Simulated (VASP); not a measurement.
# ScSiGeSb: energy above the fitted minimum against volume, fitted and tested on a withheld row

System: ScSiGeSb, 1 Sb, 1 Ge, 1 Sc and 1 Si in the cell, space group Cm. It takes the structure of a Materials Project entry for GeSb (space group 225 there), with some of its atoms replaced by other elements, volume scaled by an estimate. From the study “ScSiGeSb: structure and properties in VASP”.

Method: Birch-Murnaghan fit, r2SCAN-L; plane waves and PAW; invented cell (VASP 6.6.1). Spin-orbit coupling is left out, and with elements this heavy it would split and shift bands near the Fermi level. The k-sampling is coarse for a metal, so the Fermi level, pressures and the shape of the cell carry errors. All values are for a static lattice at zero temperature.

Results; the value marked ? is withheld:

| volume (Å³/atom) | energy above the fitted minimum (eV/atom) |
| --- | --- |
| 20.738 | 0.02160 |
| 21.179 | 0.00982 |
| 21.62 | ? |
| 22.061 | 0.00001 |
| 22.502 | 0.00141 |
| 22.944 | 0.00651 |
| 23.385 | 0.01482 |

Q: What energy above the fitted minimum should the row at volume = 21.62 Å³/atom hold? Fit a suitable law to the other rows.

**Law.** Energy against volume follows the Birch–Murnaghan form, which is a polynomial in the Eulerian strain: third order, a cubic in t = (V/22.061)^(−2/3) − 1. In symbols, E = c0 + c1 t + c2 t² + c3 t³, with energy above the fitted minimum in eV/atom.

**Fit.** Least squares on 6 rows gives c0 = 6.3481e-5, c1 = 0.0448119, c2 = 11.2344 and c3 = -3.13822.

| volume (Å³/atom) | t | computed | fit | computed − fit |
| --- | --- | --- | --- | --- |
| 20.738 | 0.042091 | 0.02160 | 0.021619 | -0.000019 |
| 21.179 | 0.027574 | 0.00982 | 0.009775 | 0.000045 |
| 22.061 | 0 | 0.00001 | 0.000063 | -0.000053 |
| 22.502 | -0.013109 | 0.00141 | 0.001414 | -0.000004 |
| 22.944 | -0.025824 | 0.00651 | 0.006452 | 0.000058 |
| 23.385 | -0.03811 | 0.01482 | 0.014846 | -0.000026 |

The slope vanishes at t = -0.001993, so the minimum lies at V = 22.061 × (1 + t)^(−3/2) = 22.13 Å³/atom. There B = V d²E/dV² = (4/9)(1 + t)² (d²E/dt²) / V = 72.1 GPa.

**Prediction.** At volume = 21.62 Å³/atom, t = 0.013553, so the law predicts 0.002726 eV/atom. The computed value is 0.00266 eV/atom, 0.000066 below the prediction. The row lies between fitted rows, so this is an interpolation. The miss is 1.7 times the rms residual of the fit, 0.000039.

Measured cost of this study's runs, whether or not they are used above (VASP, ScSiGeSb, 4 atoms, cutoff 410 eV), all on 2 MPI ranks of Intel Xeon 6975P-C (Granite Rapids), shared host:

| run | k-mesh | runs | wall time |
| --- | --- | --- | --- |
| cell relaxation | 5×5×5 | 1 | 9.1 min |
| cell relaxation | 8×8×4 | 2 | 2.7 to 6.8 min each |
| SCF | 8×8×4 | 8 | 57 to 80 s each |
| SCF and bands | 8×8×4 | 1 | 2.2 min |
| SCF and DOS | 12×12×6 | 1 | 3.9 min |
| SCF and optical response | 12×12×6 | 1 | 4.6 min |

[Hosts, paths, dates, database ids (printed as entryN), source tags and the programs' standing remarks are cut or masked in the printed files.]

[A measured line is paired with the nearest computed mode of its activity, which favours agreement.]

[In band tables of VASP the shares of atoms and orbitals are scaled to a sum of 1 inside the atoms' spheres.]
